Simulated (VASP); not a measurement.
# GaP (P1) in VASP: further runs

Runs on GaP. Level: PBE. Tasks: single point.

All numbers are computed with VASP 6.6.1; they aren't measurements. Logs are shortened: lines on timing, memory, paths and dates and some standing lists are left out, and cuts for length are marked.

## Step 1: The cell of the first run

The typed cell holds 16 atoms: a = 7.785 Å, b = 7.785 Å, c = 7.785 Å, α = 60.00°, β = 60.00°, γ = 60.00°.

## Step 2: Single point, PBE (dynamics (nvt langevin) at 300 K, volume x 1.0, from the last frame before)

Contents of INCAR:

```
  ALGO = Normal
  EDIFF = 1E-6
  ENCUT = 520
  GGA = PE
  ISIF = 2
  ISMEAR = -1
  LASPH = True
  LCHARG = False
  LREAL = Auto
  LWAVE = False
  NBANDS = 86
  NELM = 100
  PREC = Accurate
  SIGMA = 0.0259
```

Contents of KPOINTS:

```
Automatic mesh
0
Gamma
  2 2 2
  0.5 0.5 0.5
```

Contents of POSCAR:

```
GaP
1.0
   -5.5050736241      0.0000000000      5.5050736241
   -5.5050736241     -5.5050736241      0.0000000000
    0.0000000000     -5.5050736241      5.5050736241
Ga P
8 8
Direct
    0.0097227583      0.4862560763      0.4779397479
    0.0335293427     -0.0436481901      0.5011485201
    0.0149685555      0.4964456766     -0.0167618103
   -0.0083943473     -0.0011993482     -0.0045813193
    0.5425628618      0.4671097383      0.4515800641
    0.5261162153     -0.0084630112      0.5036827278
    0.5179290405      0.4819949162     -0.0468971930
    0.4832752805     -0.0024045092     -0.0043725119
    0.3934981887      0.3621169554      0.3302534397
    0.4260689611      0.8467786842      0.3600976364
    0.3818276818      0.3672200661      0.8379036894
    0.3821205026      0.8627769262      0.8739627893
    0.9226975599      0.3258762957      0.3691877963
    0.8890573195      0.8678376215      0.3769766113
    0.8844766360      0.3723303520      0.8487679401
    0.8606682351      0.8691738434      0.8921066884
```

Potentials or basis: VASP PAW PBE potentials, release 64 (Ga_d, P).

Launch:

```sh
cat potpaw_PBE.64/Ga_d/POTCAR potpaw_PBE.64/P/POTCAR > POTCAR
mpirun -np 1 vasp_std > vasp.out
```

OUTCAR:

```text
EDIFF = 1E-6
   ENCUT = 520
   GGA = PE
   ISIF = 2
   ISMEAR = -1
   LASPH = True
   LREAL = Auto
   NELM = 100
   PREC = Accurate

 ion  position               nearest neighbor table
   1  0.010  0.486  0.478-  13 2.28  15 2.36  14 2.44   9 2.44
   2  0.034  0.956  0.501-  14 2.28  13 2.35  10 2.50  16 2.51
   3  0.015  0.496  0.983-  11 2.34  16 2.38  13 2.47  15 2.47
   4  0.992  0.999  0.995-  16 2.32  15 2.38  14 2.43  12 2.48
   5  0.543  0.467  0.452-   9 2.39  10 2.43  13 2.44  11 2.47
   6  0.526  0.992  0.504-  14 2.31  12 2.36   9 2.39  10 2.48
[... 8 lines left out ...]
  15  0.884  0.372  0.849-   7 2.34   1 2.36   4 2.38   3 2.47
  16  0.861  0.869  0.892-   4 2.32   3 2.38   8 2.40   2 2.51

  LATTYP: Found a face centered cubic cell.
 ALAT       =    11.0101472482

  Lattice vectors:

 A1 = (  -5.5050736241,   0.0000000000,   5.5050736241)
 A2 = (  -5.5050736241,  -5.5050736241,   0.0000000000)
 A3 = (   0.0000000000,  -5.5050736241,   5.5050736241)

Analysis of symmetry for initial positions (statically):
=====================================================================
 Subroutine PRICEL returns:
 Original cell was already a primitive cell.

 Routine SETGRP: Setting up the symmetry group for a
 face centered cubic supercell.

 Subroutine GETGRP returns: Found  1 space group operations
 (whereof  1 operations were pure point group operations)
 out of a pool of 48 trial point group operations.

The static configuration has the point symmetry C_1 .

Analysis of symmetry for dynamics (positions and initial velocities):
=====================================================================
 Subroutine PRICEL returns:
 Original cell was already a primitive cell.

 Routine SETGRP: Setting up the symmetry group for a
 face centered cubic supercell.

 Subroutine GETGRP returns: Found  1 space group operations
 (whereof  1 operations were pure point group operations)
 out of a pool of 48 trial point group operations.

The dynamic configuration has the point symmetry C_1 .

 Subroutine INISYM returns: Found  1 space group operations
 (whereof  1 operations are pure point group operations),
 and found     1 'primitive' translations

----------------------------------------------------------------------------------------

                                     Primitive cell

  volume of cell :     333.6717

  direct lattice vectors                    reciprocal lattice vectors
    -5.505073624  0.000000000  5.505073624    -0.090825307  0.090825307  0.090825307
    -5.505073624 -5.505073624  0.000000000    -0.090825307 -0.090825307 -0.090825307
     0.000000000 -5.505073624  5.505073624     0.090825307 -0.090825307  0.090825307

  length of vectors
     7.785349781  7.785349781  7.785349781     0.157314046  0.157314046  0.157314046

  position of ions in fractional coordinates (direct lattice)
     0.009722758  0.486256076  0.477939748
     0.033529343  0.956351810  0.501148520
     0.014968555  0.496445677  0.983238190
     0.991605653  0.998800652  0.995418681
     0.542562862  0.467109738  0.451580064
     0.526116215  0.991536989  0.503682728
[... 8 lines left out ...]
     0.884476636  0.372330352  0.848767940
     0.860668235  0.869173843  0.892106688

  ion indices of the primitive-cell ions
   primitive index   ion index
                 1           1
                 2           2
                 3           3
                 4           4
                 5           5
                 6           6
[... 8 lines left out ...]
                15          15
                16          16

----------------------------------------------------------------------------------------

 KPOINTS: Automatic mesh

Automatic generation of k-mesh.
 Grid dimensions read from file:
 generate k-points for:    2    2    2

 Generating k-lattice:

  Cartesian coordinates                     Fractional coordinates (reciprocal lattice)
    -0.045412653  0.045412653  0.045412653     0.500000000  0.000000000  0.000000000
    -0.045412653 -0.045412653 -0.045412653     0.000000000  0.500000000  0.000000000
     0.045412653 -0.045412653  0.045412653     0.000000000  0.000000000  0.500000000

  Length of vectors
     0.078657023  0.078657023  0.078657023

  Shift w.r.t. Gamma in fractional coordinates (k-lattice)
     0.500000000  0.500000000  0.500000000

 Subroutine IBZKPT returns following result:
 ===========================================

 Found     16 irreducible k-points:

 Following reciprocal coordinates:
            Coordinates               Weight
  0.250000  0.250000  0.250000      2.000000
  0.250000  0.000000  0.000000      2.000000
  0.000000  0.000000 -0.250000      2.000000
  0.000000  0.250000  0.000000      2.000000
 -0.250000  0.250000  0.250000      2.000000
  0.250000 -0.250000  0.250000      2.000000
[... 8 lines left out ...]
  0.000000  0.250000  0.500000      2.000000
  0.500000  0.250000  0.000000      2.000000
   k-points           NKPTS =     16   k-points in BZ     NKDIM =     16   number of bands    NBANDS=     86
   number of dos      NEDOS =    301   number of ions     NIONS =     16
   total plane-waves  NPLWV = 216000
   dimension x,y,z NGX =    60 NGY =   60 NGZ =   60
   dimension x,y,z NGXF=   120 NGYF=  120 NGZF=  120
   ions per type =               8   8
   NGX,Y,Z   is equivalent  to a cutoff of  12.81, 12.81, 12.81 a.u.
   NGXF,Y,Z  is equivalent  to a cutoff of  25.62, 25.62, 25.62 a.u.
 SYSTEM =  unknown system
   PREC   = accura    normal or accurate (medium, high low for compatibility)
   ISTART =      0    job   : 0-new  1-cont  2-samecut
   ICHARG =      2    charge: 1-file 2-atom 10-const
   ISPIN  =      1    spin polarized calculation?
   LNONCOLLINEAR =      F non collinear calculations
   LSORBIT =      F    spin-orbit coupling
   LASPH  =      T    aspherical Exc in radial PAW
   ENCUT  =  520.0 eV  38.22 Ry    6.18 a.u.  14.48 14.48 14.48*2*pi/ulx,y,z
   NELM   =    100;   NELMIN=  2; NELMDL= -5     # of ELM steps
   EDIFF  = 0.1E-05   stopping-criterion for ELM
   LREAL  =      T    real-space projection
   EDIFFG = 0.1E-04   stopping-criterion for IOM
   NSW    =      0    number of steps for IOM
   IBRION =     -1    ionic relax: 0-MD 1-quasi-New 2-CG
   NFREE  =      0    steps in history (QN), initial steepest desc. (CG)
   ISIF   =      2    stress and relaxation
   ISYM   =      2    0-nonsym 1-usesym 2-fastsym
   POTIM  = 0.5000    time-step for ionic-motion
   TEBEG  =    0.0;   TEEND  =   0.0 temperature during run
   PSTRESS=    0.0 pullay stress
   NELECT =     144.0000    total number of electrons
   NUPDOWN=      -1.0000    fix difference up-down
   EMIN   =  10.00;   EMAX   =-10.00  energy-range for DOS
   EFERMI =   0.00;   METHOD = LEGACY
   ISMEAR =    -1;   SIGMA  =   0.03  broadening in eV -4-tet -1-fermi 0-gaus
   EFERMI_NEDOS =   21; number of points for ismear=-14 and -15
   IALGO  =     38    algorithm
   IMIX   =      4    mixing-type and parameters
     AMIX     =   0.40;   BMIX     =  1.00
     AMIX_MAG =   1.60;   BMIX_MAG =  1.00
  volume/ion in A,a.u.               =      20.85       140.73
  Fermi-wavevector in a.u.,A,eV,Ry     =   1.237150  2.337875 20.824279  1.530541
  Thomas-Fermi vector in A             =   2.371730
   LORBIT       =      0    0 simple, 1 ext, 2 COOP (PROOUT), +10 PAW based schemes
   GGA     = PE    functional components
   LHFCALC =     F    Hartree Fock is set to
   AEXX    =    0.0000 exact exchange contribution
   IVDW    =     0    specifies the selected vdW correction
   LEPSILON=     F    determine dielectric tensor
   LRPA    =     F    only Hartree local field effects (RPA)
 non-spin polarized calculation
  energy-cutoff  :      520.00
  volume of cell :      333.67
 maximum number of plane-waves:      8994
 NGX is ok and might be reduce to    60
   NGX = 29   NGY = 29   NGZ = 29

 number of electron     144.0000004 magnetization

 Free energy of the ion-electron system (eV)
  ---------------------------------------------------
  ext. energy  EPLUGINS =         0.00000000
  ---------------------------------------------------
  free energy    TOTEN  =       -72.10553822 eV

  energy without entropy =      -72.10553822  energy(sigma->0) =      -72.10553822

 E-fermi :   4.8871     XC(G=0):  -9.7164

 val. band max:        4.2908985788   @ k =   0.0000   0.2500   0.0000
 cond. band min:       5.9315750543   @ k =   0.2500   0.0000   0.0000
 fundamental gap:      1.6406764755
 Fermi energy:         4.8870794301

 k-point     1 :       0.2500    0.2500    0.2500
  band No.  band energies     occupation
      1     -10.3020      2.00000
      2     -10.2912      2.00000
      3     -10.2867      2.00000
      4     -10.2726      2.00000
      5     -10.2670      2.00000
      6     -10.2496      2.00000
[... 76 lines left out ...]
     83       7.3492      0.00000
     84       8.5275      0.00000

 k-point     2 :       0.2500    0.0000    0.0000
  band No.  band energies     occupation
      1     -10.3011      2.00000
      2     -10.2932      2.00000
      3     -10.2840      2.00000
      4     -10.2751      2.00000
      5     -10.2668      2.00000
      6     -10.2494      2.00000
[... 1207 lines left out ...]
     83       8.5239      0.00000
     84       8.6935      0.00000

 k-point    16 :       0.5000    0.2500    0.0000
  band No.  band energies     occupation
      1     -10.2976      2.00000
      2     -10.2825      2.00000
      3     -10.2773      2.00000
      4     -10.2700      2.00000
      5     -10.2631      2.00000
      6     -10.2436      2.00000
[... 76 lines left out ...]
     83       8.6090      0.00000
     84       8.7434      0.00000
 [bands above 84 left out]

------------------------ aborting loop because EDIFF is reached ----------------------------------------

  FORCE on cell =-STRESS in cart. coord.  units (eV):
  Direction    XX          YY          ZZ          XY          YZ          ZX
  --------------------------------------------------------------------------------------
  -------------------------------------------------------------------------------------
  Total        0.5049788     -0.1855143     -0.2746235      1.7668566     -1.1741984     -1.6602713
  in kB        2.4247355     -0.8907763     -1.3186481      8.4838406     -5.6380989     -7.9720544
  external PRESSURE =       0.0717704 kB  Pullay stress =       0.0000000 kB

 VOLUME and BASIS-vectors are now :
 -----------------------------------------------------------------------------
  energy-cutoff  :      520.00
  volume of cell :      333.67
      direct lattice vectors                 reciprocal lattice vectors
    -5.505073624  0.000000000  5.505073624    -0.090825307  0.090825307  0.090825307
    -5.505073624 -5.505073624  0.000000000    -0.090825307 -0.090825307 -0.090825307
     0.000000000 -5.505073624  5.505073624     0.090825307 -0.090825307  0.090825307

 POSITION                                       TOTAL-FORCE (eV/Angst)
 -----------------------------------------------------------------------------------
     -2.73040     -5.30797      2.68462        -0.774429     -0.326134      0.511016
     -5.44937     -8.02365      2.94344        -0.521979     -0.404735      1.277301
     -2.81537     -8.14577      5.49520         0.688276     -0.194544     -0.131670
    -10.95733    -10.97832     10.93872        -0.478705     -0.004266      0.613022
     -5.55832     -5.05745      5.47283        -0.148095     -0.449379      0.065594
     -8.35479     -8.23129      5.66912         0.511579      0.111104     -0.886451
[... 8 lines left out ...]
     -6.91882     -6.72224      9.54164        -0.203809     -0.190643      0.599412
     -9.52291     -9.69598      9.64916        -0.322481      1.175371     -0.384606
 -----------------------------------------------------------------------------------
    total drift:                               -0.004764     -0.001437      0.006120

  FREE ENERGIE OF THE ION-ELECTRON SYSTEM (eV)
  ---------------------------------------------------
  free  energy   TOTEN  =       -72.1055382155 eV

  energy  without entropy=      -72.1055382155  energy(sigma->0) =      -72.10553822
```

Run time: 14 min. Hardware: 1 thread of Intel Xeon Platinum 8488C (Sapphire Rapids), shared host; peak memory 0.62 GiB.

Results:

```
Free energy            : -72.1055 eV
Pressure               : 0.0 GPa
Largest force          : 1.616 eV/Å
Band gap on the k mesh : 1.64 eV, indirect (least direct gap 1.66 eV)
```

Forces on the atoms (eV/Å):
```
Ga  -0.774 -0.326  0.511
Ga  -0.522 -0.405  1.277
Ga   0.688 -0.195 -0.132
Ga  -0.479 -0.004  0.613
Ga  -0.148 -0.449  0.066
Ga   0.512  0.111 -0.886
Ga  -0.156 -0.722  0.193
Ga  -0.474 -0.233  0.778
P    0.063 -0.443  0.397
P    0.896 -0.588 -0.241
P   -0.294  0.408 -0.144
P    0.868  0.446 -0.803
P    0.148  0.169 -1.600
P    0.198  1.248 -0.243
P   -0.204 -0.191  0.599
P   -0.322  1.175 -0.385
```

Stress tensor (GPa, compression positive):
```
 0.24  0.85 -0.80
 0.85 -0.09 -0.56
-0.80 -0.56 -0.13
```

Levels at points of the mesh, in eV from the valence-band top:
```csv
k point,band 68,band 69,band 70,band 71,band 72,band 73,band 74,band 75,band 76,band 77
"(0.25, 0.25, 0.25)",-1.10,-0.89,-0.80,-0.17,0.00,1.74,1.84,1.92,2.11,2.27
```

Caveat: forces of over 1 eV/Å act on the atoms, so gaps and moduli don't describe the material at rest. A k mesh can miss the band edges.

## Step 3: Single point, PBE (dynamics (nvt langevin) at 900 K, volume x 1.02, from the last frame before)

Contents of INCAR:

```
PREC     = Accurate       # precision mode
ENCUT    = 520            # plane-wave cutoff, eV
EDIFF    = 1E-7           # SCF threshold, eV
ISMEAR   = -1             # smearing method
SIGMA    = 0.0776         # smearing width, eV
LREAL    = Auto         
LASPH    = T              # aspherical terms in the spheres
NELM     = 60             # most SCF steps
ALGO     = Normal         # electronic algorithm
ISIF     = 2              # what is computed and relaxed
LWAVE    = F              # write WAVECAR
LCHARG   = F              # write CHGCAR
GGA      = PE             # functional
NBANDS   = 86             # bands
```

KPOINTS is that of step 2.

Contents of POSCAR:

```
GaP
1.0
   -5.5415321278      0.0000000000      5.5415321278
   -5.5415321278     -5.5415321278      0.0000000000
    0.0000000000     -5.5415321278      5.5415321278
Ga P
8 8
Direct
   -0.0475849447      0.4750764661      0.4926380353
    0.0205244682     -0.0075219270      0.4752728919
    0.0315153817      0.4822712272     -0.0419670038
   -0.0142340599     -0.0097564173      0.0081357464
    0.4708523635      0.4794936560      0.4849961054
    0.5243891821     -0.0478680794      0.5025232076
    0.5043050253      0.4707345261      0.0362761589
    0.5277769636     -0.0239381451     -0.0120102164
    0.3338438644      0.3228761394      0.4123465221
    0.3783546593      0.8733174127      0.3587662138
    0.4185698912      0.3671951101      0.8662758582
    0.3999217092      0.8697820186      0.8637557068
    0.8671584661      0.3581474318      0.3402009510
    0.9228686006      0.8342501484      0.3510879221
    0.8846970273      0.3607448182      0.8570066708
    0.8936632299      0.8488131787      0.8854036008
```

Potentials or basis: VASP PAW PBE potentials, release 64 (Ga_d, P).

Launch:

```sh
cat potpaw_PBE.64/Ga_d/POTCAR potpaw_PBE.64/P/POTCAR > POTCAR
mpirun -np 1 vasp_std > vasp.out
```

Wall time 15 min (1 thread of Intel Xeon Platinum 8488C (Sapphire Rapids), shared host); peak memory 0.63 GiB.

It converged, with:

* Free energy: -71.0543 eV
* Pressure: -1.2 GPa
* Largest force: 2.125 eV/Å
* Band gap on the k mesh: 1.16 eV, indirect (least direct gap 1.21 eV)

Forces in eV/Å, atoms in the order of the input:
```
Ga  -0.739  0.008  0.740
Ga   1.038 -0.688  0.163
Ga  -0.291 -0.153  1.004
Ga  -1.677  1.059  0.088
Ga  -0.714 -0.595  0.786
Ga  -0.586  0.183  0.108
Ga  -0.724 -0.464 -0.373
Ga  -0.663 -0.796 -0.321
P   -1.209  0.379 -0.075
P    0.412  1.073  0.929
P    1.321  0.947 -1.308
P    1.811  0.105  0.038
P    0.596  0.022 -0.721
P    1.213 -1.734  0.189
P    0.626 -0.545 -0.023
P   -0.415  1.199 -1.224
```

Stress tensor (GPa, compression positive):
```
-1.98  0.73 -0.31
 0.73 -0.81 -1.35
-0.31 -1.35 -0.83
```

Levels at points of the mesh, in eV from the valence-band top:
```csv
k point,band 69,band 70,band 71,band 72,band 73,band 74,band 75,band 76
"(0.25, 0.25, 0.25)",-0.93,-0.71,-0.11,-0.02,1.45,1.56,1.80,1.90
```

Caveat: forces of over 1 eV/Å act on the atoms, so gaps and moduli don't describe the material at rest.
